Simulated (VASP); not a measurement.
# TiRh3 (Pm-3m) in VASP: notebook

The runs below take TiRh3 through single point, relaxation of cell and atoms, with PBEsol.

All numbers are computed with VASP 6.6.1; they aren't measurements. Logs are shortened: lines on timing, memory, paths and dates and some standing lists are left out, and cuts for length are marked.

## (1) The cell of the first run

It takes space group Pm-3m (No. 221, cubic). The conventional cell has a = 3.800 Å, b = 3.800 Å, c = 3.800 Å, α = 90.00°, β = 90.00°, γ = 90.00°. Within 3.5 Å of Ti (site symmetry m-3m) lie 12 Rh at 2.69 Å. Rh (site symmetry 4/mmm) has 4 Ti at 2.69 Å and 8 Rh at 2.69 Å within 3.5 Å.

## (2) Single point, PBEsol

INCAR

```
PREC     = Accurate       # precision mode
ENCUT    = 520            # plane-wave cutoff, eV
EDIFF    = 1E-6           # SCF threshold, eV
ISMEAR   = 0              # smearing method
SIGMA    = 0.1            # smearing width, eV
LREAL    = F              # projectors in reciprocal space
LASPH    = T              # aspherical terms in the spheres
NELM     = 60             # most SCF steps
ALGO     = Fast           # electronic algorithm
ISIF     = 2              # what is computed and relaxed
LWAVE    = F              # write WAVECAR
LCHARG   = T              # write CHGCAR
GGA      = PS             # functional
LELF     = T              # ELF
LVHAR    = T            
NBANDS   = 36             # bands
```

KPOINTS

```
Automatic mesh
0
Gamma
  12 12 12
```

POSCAR

```
TiRh3
1.0
    3.7996959814      0.0000000000      0.0000000000
    0.0000000000      3.7996959814      0.0000000000
    0.0000000000      0.0000000000      3.7996959814
Ti Rh
1 3
Direct
    0.0000000000      0.0000000000      0.0000000000
    0.0000000000      0.5000000000      0.5000000000
    0.5000000000      0.0000000000      0.5000000000
    0.5000000000      0.5000000000      0.0000000000
```

Potentials or basis: VASP PAW PBE potentials, release 64 (Ti_sv, Rh_pv).

Run with:

```bash
> cat potpaw_PBE.64/Ti_sv/POTCAR potpaw_PBE.64/Rh_pv/POTCAR > POTCAR
> mpirun -np 1 vasp_std > vasp.out
```

OUTCAR:

```text
PREC = Accurate
   ENCUT = 520
   EDIFF = 1E-6
   ISMEAR = 0
   LREAL = F
   LASPH = T
   NELM = 60
   ISIF = 2
   GGA = PS

 ion  position               nearest neighbor table
   1  0.000  0.000  0.000-   2 2.69   3 2.69   4 2.69   2 2.69   3 2.69   2 2.69   4 2.69   2 2.69
                             3 2.69   4 2.69   3 2.69   4 2.69
   2  0.000  0.500  0.500-   1 2.69   3 2.69   4 2.69   1 2.69   4 2.69   1 2.69   3 2.69   1 2.69
                             3 2.69   4 2.69   4 2.69   3 2.69
   3  0.500  0.000  0.500-   1 2.69   2 2.69   4 2.69   1 2.69   4 2.69   2 2.69   4 2.69   4 2.69
                             1 2.69   2 2.69   1 2.69   2 2.69
   4  0.500  0.500  0.000-   1 2.69   2 2.69   3 2.69   2 2.69   3 2.69   1 2.69   3 2.69   3 2.69
                             1 2.69   2 2.69   2 2.69   1 2.69

  LATTYP: Found a simple cubic cell.
 ALAT       =     3.7996959814

  Lattice vectors:

 A1 = (   3.7996959814,   0.0000000000,   0.0000000000)
 A2 = (   0.0000000000,   3.7996959814,   0.0000000000)
 A3 = (   0.0000000000,   0.0000000000,   3.7996959814)

Analysis of symmetry for initial positions (statically):
=====================================================================
 Subroutine PRICEL returns:
 Original cell was already a primitive cell.

 Routine SETGRP: Setting up the symmetry group for a
 simple cubic supercell.

 Subroutine GETGRP returns: Found 48 space group operations
 (whereof 48 operations were pure point group operations)
 out of a pool of 48 trial point group operations.

The static configuration has the point symmetry O_h .

Analysis of symmetry for dynamics (positions and initial velocities):
=====================================================================
 Subroutine PRICEL returns:
 Original cell was already a primitive cell.

 Routine SETGRP: Setting up the symmetry group for a
 simple cubic supercell.

 Subroutine GETGRP returns: Found 48 space group operations
 (whereof 48 operations were pure point group operations)
 out of a pool of 48 trial point group operations.

The dynamic configuration has the point symmetry O_h .

 Subroutine INISYM returns: Found 48 space group operations
 (whereof 48 operations are pure point group operations),
 and found     1 'primitive' translations

----------------------------------------------------------------------------------------

                                     Primitive cell

  volume of cell :      54.8588

  direct lattice vectors                    reciprocal lattice vectors
     3.799695981  0.000000000  0.000000000     0.263178950  0.000000000  0.000000000
     0.000000000  3.799695981  0.000000000     0.000000000  0.263178950  0.000000000
     0.000000000  0.000000000  3.799695981     0.000000000  0.000000000  0.263178950

  length of vectors
     3.799695981  3.799695981  3.799695981     0.263178950  0.263178950  0.263178950

  position of ions in fractional coordinates (direct lattice)
     0.000000000  0.000000000  0.000000000
     0.000000000  0.500000000  0.500000000
     0.500000000  0.000000000  0.500000000
     0.500000000  0.500000000  0.000000000

  ion indices of the primitive-cell ions
   primitive index   ion index
                 1           1
                 2           2
                 3           3
                 4           4

----------------------------------------------------------------------------------------

 KPOINTS: Automatic mesh

Automatic generation of k-mesh.
 Grid dimensions read from file:
 generate k-points for:   12   12   12

 Generating k-lattice:

  Cartesian coordinates                     Fractional coordinates (reciprocal lattice)
     0.021931579  0.000000000  0.000000000     0.083333333  0.000000000  0.000000000
     0.000000000  0.021931579  0.000000000     0.000000000  0.083333333  0.000000000
     0.000000000  0.000000000  0.021931579     0.000000000  0.000000000  0.083333333

  Length of vectors
     0.021931579  0.021931579  0.021931579

  Shift w.r.t. Gamma in fractional coordinates (k-lattice)
     0.000000000  0.000000000  0.000000000

 Subroutine IBZKPT returns following result:
 ===========================================

 Found     84 irreducible k-points:

 Following reciprocal coordinates:
            Coordinates               Weight
  0.000000  0.000000  0.000000      1.000000
  0.083333  0.000000  0.000000      6.000000
  0.166667  0.000000  0.000000      6.000000
  0.250000  0.000000  0.000000      6.000000
  0.333333  0.000000  0.000000      6.000000
  0.416667  0.000000  0.000000      6.000000
[... 16 lines left out ...]
  0.333333  0.333333  0.000000     12.000000
  0.416667  0.333333  0.000000     24.000000
 [... further k-points ...]
   k-points           NKPTS =     84   k-points in BZ     NKDIM =     84   number of bands    NBANDS=     36
   number of dos      NEDOS =    301   number of ions     NIONS =      4
   total plane-waves  NPLWV =  21952
   dimension x,y,z NGX =    28 NGY =   28 NGZ =   28
   dimension x,y,z NGXF=    56 NGYF=   56 NGZF=   56
   ions per type =               1   3
   NGX,Y,Z   is equivalent  to a cutoff of  12.25, 12.25, 12.25 a.u.
   NGXF,Y,Z  is equivalent  to a cutoff of  24.50, 24.50, 24.50 a.u.
 SYSTEM =  unknown system
   PREC   = accura    normal or accurate (medium, high low for compatibility)
   ISTART =      0    job   : 0-new  1-cont  2-samecut
   ICHARG =      2    charge: 1-file 2-atom 10-const
   ISPIN  =      1    spin polarized calculation?
   LNONCOLLINEAR =      F non collinear calculations
   LSORBIT =      F    spin-orbit coupling
   LASPH  =      T    aspherical Exc in radial PAW
   ENCUT  =  520.0 eV  38.22 Ry    6.18 a.u.   7.06  7.06  7.06*2*pi/ulx,y,z
   NELM   =     60;   NELMIN=  2; NELMDL= -5     # of ELM steps
   EDIFF  = 0.1E-05   stopping-criterion for ELM
   LREAL  =      F    real-space projection
   EDIFFG = 0.1E-04   stopping-criterion for IOM
   NSW    =      0    number of steps for IOM
   IBRION =     -1    ionic relax: 0-MD 1-quasi-New 2-CG
   NFREE  =      0    steps in history (QN), initial steepest desc. (CG)
   ISIF   =      2    stress and relaxation
   ISYM   =      2    0-nonsym 1-usesym 2-fastsym
   POTIM  = 0.5000    time-step for ionic-motion
   TEBEG  =    0.0;   TEEND  =   0.0 temperature during run
   PSTRESS=    0.0 pullay stress
   NELECT =      57.0000    total number of electrons
   NUPDOWN=      -1.0000    fix difference up-down
   EMIN   =  10.00;   EMAX   =-10.00  energy-range for DOS
   EFERMI =   0.00;   METHOD = LEGACY
   ISMEAR =     0;   SIGMA  =   0.10  broadening in eV -4-tet -1-fermi 0-gaus
   EFERMI_NEDOS =   21; number of points for ismear=-14 and -15
   IALGO  =     68    algorithm
   IMIX   =      4    mixing-type and parameters
     AMIX     =   0.40;   BMIX     =  1.00
     AMIX_MAG =   1.60;   BMIX_MAG =  1.00
  volume/ion in A,a.u.               =      13.71        92.55
  Fermi-wavevector in a.u.,A,eV,Ry     =   1.658126  3.133404 37.407623  2.749383
  Thomas-Fermi vector in A             =   2.745761
   LORBIT       =      0    0 simple, 1 ext, 2 COOP (PROOUT), +10 PAW based schemes
   GGA     = PS    functional components
   LHFCALC =     F    Hartree Fock is set to
   AEXX    =    0.0000 exact exchange contribution
   IVDW    =     0    specifies the selected vdW correction
   LEPSILON=     F    determine dielectric tensor
   LRPA    =     F    only Hartree local field effects (RPA)
 non-spin polarized calculation
 RMM-DIIS sequential band-by-band and
 Gauss-broadening in eV      SIGMA  =   0.10
  energy-cutoff  :      520.00
  volume of cell :       54.86
 maximum number of plane-waves:      1498
   NGX = 15   NGY = 15   NGZ = 15

 number of electron      57.0000053 magnetization

 Free energy of the ion-electron system (eV)
  ---------------------------------------------------
  ext. energy  EPLUGINS =         0.00000000
  ---------------------------------------------------
  free energy    TOTEN  =       -35.31328723 eV

  energy without entropy =      -35.29563607  energy(sigma->0) =      -35.30446165

 E-fermi :  11.3603     XC(G=0): -13.8794

 val. band max:       11.3582980256   @ k =   0.4167   0.3333   0.0833
 cond. band min:      11.3629277930   @ k =   0.3333   0.0833   0.0833
 fundamental gap:      0.0046297673
 Fermi energy:        11.3603239802

 k-point     1 :       0.0000    0.0000    0.0000
  band No.  band energies     occupation
      1     -45.3124      2.00000
      2     -35.1681      2.00000
      3     -35.1681      2.00000
      4     -35.1681      2.00000
      5     -34.8628      2.00000
      6     -34.8628      2.00000
[... 28 lines left out ...]
     35      14.9941      0.00000
     36      14.9941      0.00000

 k-point     2 :       0.0833    0.0000    0.0000
  band No.  band energies     occupation
      1     -45.3125      2.00000
      2     -35.1631      2.00000
      3     -35.1631      2.00000
      4     -35.1600      2.00000
      5     -34.8642      2.00000
      6     -34.8642      2.00000
[... 28 lines left out ...]
     35      14.7712      0.00000
     36      15.7765      0.00000

 k-point     3 :       0.1667    0.0000    0.0000
  band No.  band energies     occupation
      1     -45.3128      2.00000
      2     -35.1488      2.00000
      3     -35.1488      2.00000
      4     -35.1360      2.00000
      5     -34.8689      2.00000
      6     -34.8689      2.00000
[... 28 lines left out ...]
     35      14.7620      0.00000
     36      16.8399      0.00000
[... 742 lines left out ...]
 k-point    23 :       0.3333    0.3333    0.0000
  band No.  band energies     occupation
      1     -45.3131      2.00000
      2     -35.1300      2.00000
      3     -35.0331      2.00000
      4     -35.0267      2.00000
      5     -34.9556      2.00000
      6     -34.8945      2.00000
[... 28 lines left out ...]
     35      15.0639      0.00000
     36      16.1751      0.00000

 k-point    24 :       0.4167    0.3333    0.0000
  band No.  band energies     occupation
      1     -45.3130      2.00000
      2     -35.1184      2.00000
      3     -35.0678      2.00000
      4     -34.9980      2.00000
      5     -34.9336      2.00000
      6     -34.9008      2.00000
[... 28 lines left out ...]
     35      14.6394      0.00000
     36      16.5560      0.00000

 [... further k-points ...]
[... 5 lines left out ...]
  --------------------------------------------------------------------------------------
  -------------------------------------------------------------------------------------
  Total       -0.0095325     -0.0095325     -0.0095325      0.0000000     -0.0000000      0.0000000
  in kB       -0.2783998     -0.2783998     -0.2783998      0.0000000     -0.0000000      0.0000000
  external PRESSURE =      -0.2783998 kB  Pullay stress =       0.0000000 kB

 VOLUME and BASIS-vectors are now :
 -----------------------------------------------------------------------------
  energy-cutoff  :      520.00
  volume of cell :       54.86
      direct lattice vectors                 reciprocal lattice vectors
     3.799695981  0.000000000  0.000000000     0.263178950  0.000000000  0.000000000
     0.000000000  3.799695981  0.000000000     0.000000000  0.263178950  0.000000000
     0.000000000  0.000000000  3.799695981     0.000000000  0.000000000  0.263178950

 POSITION                                       TOTAL-FORCE (eV/Angst)
 -----------------------------------------------------------------------------------
      0.00000      0.00000      0.00000         0.000000      0.000000      0.000000
      0.00000      1.89985      1.89985         0.000000      0.000000      0.000000
      1.89985      0.00000      1.89985         0.000000      0.000000      0.000000
      1.89985      1.89985      0.00000         0.000000      0.000000      0.000000
 -----------------------------------------------------------------------------------
    total drift:                                0.000000      0.000000      0.000000

  FREE ENERGIE OF THE ION-ELECTRON SYSTEM (eV)
  ---------------------------------------------------
  free  energy   TOTEN  =       -35.3132872291 eV

  energy  without entropy=      -35.2956360699  energy(sigma->0) =      -35.30446165
```

Wall time 2.1 min (1 thread of Intel Xeon 6975P-C (Granite Rapids), shared host); peak memory 0.25 GiB.

Results:

| Property | Result |
| --- | --- |
| Free energy | -35.3133 eV |
| Pressure | 0.0 GPa |
| Band gap on the k mesh | zero (an odd number of electrons rules out a gap without spin polarisation) |

Levels at points of the mesh, in eV from the Fermi level:
| k point | band 26 | band 27 | band 28 | band 29 | band 30 | band 31 | band 32 | band 33 |
| --- | --- | --- | --- | --- | --- | --- | --- | --- |
| (0.00, 0.00, 0.00) | 0.86 | 1.35 | 1.35 | 1.35 | 2.74 | 2.74 | 3.41 | 3.41 |
| (0.50, 0.00, 0.00) | -1.12 | -1.12 | -0.93 | 0.11 | 1.09 | 1.09 | 1.36 | 1.75 |
| (0.50, 0.50, 0.00) | -1.55 | -1.55 | -1.19 | -0.77 | -0.76 | 1.49 | 1.49 | 1.62 |
| (0.50, 0.50, 0.50) | 0.91 | 0.91 | 0.91 | 0.97 | 1.08 | 1.08 | 1.08 | 2.61 |

Caveat: the PAW data sets were made with another functional, which shifts forces and pressure a little.

## (3) Single point, PBEsol

This run uses another cell than the first one, of 13.74 Å³/atom.

INCAR

```
PREC = Accurate
ENCUT = 520
EDIFF = 1E-7
ISMEAR = -1
SIGMA = 0.15
LREAL = False
LASPH = True
NELM = 60
ALGO = Fast
ISIF = 2
LWAVE = False
LCHARG = True
GGA = PS
LELF = True
LVHAR = True
NBANDS = 36
```

KPOINTS is that of step 2.

POSCAR

```
TiRh3
1.0
    3.8022578112      0.0000000000      0.0000000000
    0.0000000000      3.8022578112      0.0000000000
    0.0000000000      0.0000000000      3.8022578112
Ti Rh
1 3
Direct
    0.0000000000      0.0000000000      0.0000000000
    0.0000000000      0.5000000000      0.5000000000
    0.5000000000      0.0000000000      0.5000000000
    0.5000000000      0.5000000000      0.0000000000
```

Potentials or basis: VASP PAW PBE potentials, release 64 (Ti_sv, Rh_pv).

Run with:

```bash
> cat potpaw_PBE.64/Ti_sv/POTCAR potpaw_PBE.64/Rh_pv/POTCAR > POTCAR
> mpirun -np 1 vasp_std > vasp.out
```

Wall time 2.6 min (1 thread of Intel Xeon 6975P-C (Granite Rapids), shared host); peak memory 0.25 GiB.

Results (log left out):

- Free energy: -35.4359 eV
- Pressure: 0.0 GPa
- Band gap on the k mesh: zero (an odd number of electrons rules out a gap without spin polarisation)

Levels at points of the mesh, in eV from the Fermi level:
| k point | band 27 | band 28 | band 29 | band 30 | band 31 | band 32 |
| --- | --- | --- | --- | --- | --- | --- |
| (0.00, 0.00, 0.00) | 1.30 | 1.30 | 1.30 | 2.68 | 2.68 | 3.36 |
| (0.50, 0.00, 0.00) | -1.17 | -0.98 | 0.05 | 1.04 | 1.04 | 1.31 |
| (0.50, 0.50, 0.00) | -1.60 | -1.23 | -0.82 | -0.80 | 1.44 | 1.44 |
| (0.50, 0.50, 0.50) | 0.86 | 0.86 | 0.92 | 1.03 | 1.03 | 1.03 |

Caveat: the PAW data sets were made with another functional, which shifts forces and pressure a little.

## (4) Relaxation of cell and atoms, PBEsol

INCAR

```
ALGO = Fast
EDIFF = 1E-6
EDIFFG = -0.001
ENCUT = 600
GGA = PS
IBRION = 2
ISIF = 3
ISMEAR = -1
LASPH = T
LCHARG = F
LREAL = F
LWAVE = F
NELM = 80
NSW = 80
PREC = Accurate
SIGMA = 0.15
```

KPOINTS

```
k-points
0
Gamma
  12 12 12
```

POSCAR

```
TiRh3
1.0
    3.7996959814      0.0000000000      0.0000000000
    0.0000000000      3.7996959814      0.0000000000
    0.0000000000      0.0000000000      3.7996959814
Ti Rh
1 3
Direct
    0.0000000000      0.0000000000      0.0000000000
    0.0000000000      0.5000000000      0.5000000000
    0.5000000000      0.0000000000      0.5000000000
    0.5000000000      0.5000000000      0.0000000000
```

Run with:

```bash
> cat potpaw_PBE.64/Ti_sv/POTCAR potpaw_PBE.64/Rh_pv/POTCAR > POTCAR
> mpirun -np 1 vasp_std > vasp.out
```

Run time: 6.8 min. Hardware: 1 thread of Intel Xeon 6975P-C (Granite Rapids), shared host; peak memory 0.29 GiB.

It converged, with:

```yaml
Free_energy: -35.4366 eV
Relaxed_volume: 13.74 Å³/atom
Relaxed_cell: a = 3.802 Å, b = 3.802 Å, c = 3.802 Å, α = 90.00°, β = 90.00°, γ = 90.00°
Space_group_after_relaxing_to_0.1_Å: Pm-3m (No. 221)
Energy_gained_by_relaxing: 0.0 meV/atom
Ionic_steps: 10
Pressure_after_relaxing: 0.0 GPa
Band_gap_on_the_k_mesh: zero (an odd number of electrons rules out a gap without spin polarisation)
```

The path:
```tsv
step	energy change (eV)	largest force (eV/Å)	pressure (GPa)	volume (Å³)
1	0.0000	0.0000	0.32	54.86
2	0.0001	0.0000	-0.60	55.08
3	-0.0001	0.0000	-0.01	54.95
4	-0.0001	0.0000	0.02	54.95
5	-0.0001	0.0000	-0.01	54.95
6	-0.0001	0.0000	0.06	54.94
7	-0.0001	0.0000	-0.01	54.95
8	-0.0001	0.0000	0.09	54.95
9	-0.0001	0.0000	-0.03	54.95
10	-0.0001	0.0000	0.01	54.95
```

Final structure:
```
Ti Rh
1.0
     3.80171    0.00000    0.00000
     0.00000    3.80171    0.00000
     0.00000    0.00000    3.80171
Ti Rh
1 3
Direct
  0.00000 0.00000 0.00000
  0.00000 0.50000 0.50000
  0.50000 0.00000 0.50000
  0.50000 0.50000 0.00000
```

Levels at points of the mesh, in eV from the Fermi level:
| k point | band 27 | band 28 | band 29 | band 30 | band 31 | band 32 |
| --- | --- | --- | --- | --- | --- | --- |
| (0.00, 0.00, 0.00) | 1.30 | 1.30 | 1.30 | 2.69 | 2.69 | 3.36 |
| (0.50, 0.00, 0.00) | -1.17 | -0.98 | 0.05 | 1.04 | 1.04 | 1.31 |
| (0.50, 0.50, 0.00) | -1.60 | -1.23 | -0.82 | -0.80 | 1.44 | 1.44 |
| (0.50, 0.50, 0.50) | 0.87 | 0.87 | 0.92 | 1.03 | 1.03 | 1.03 |

Caveat: the PAW data sets were made with another functional, which shifts forces and pressure a little.

## (5) Overview

```csv
task,cell,cutoff (eV),smearing,gap on the mesh (eV),pressure (GPa)
single point,"a = 3.800 Å, 4 atoms",520,gaussian 0.1 eV,none,0.0
single point,"a = 3.802 Å, 4 atoms",520,fermi-dirac 0.15 eV,none,0.0
relaxation of cell and atoms,"relaxed from a = 3.800 Å, 4 atoms",600,fermi-dirac 0.15 eV,none,0.0
```

Alike in all rows: level PBEsol; potentials or basis VASP PAW PBE potentials, release 64 (Ti_sv, Rh_pv); no spin polarisation; k mesh 12 × 12 × 12.

Caveats: the PAW data sets were made with another functional, which shifts forces and pressure a little.

Total energies depend on the potentials used, so only differences within one code and one set of settings carry meaning.

The gap in the log of VASP goes by the Fermi energy; the results here count the filled bands.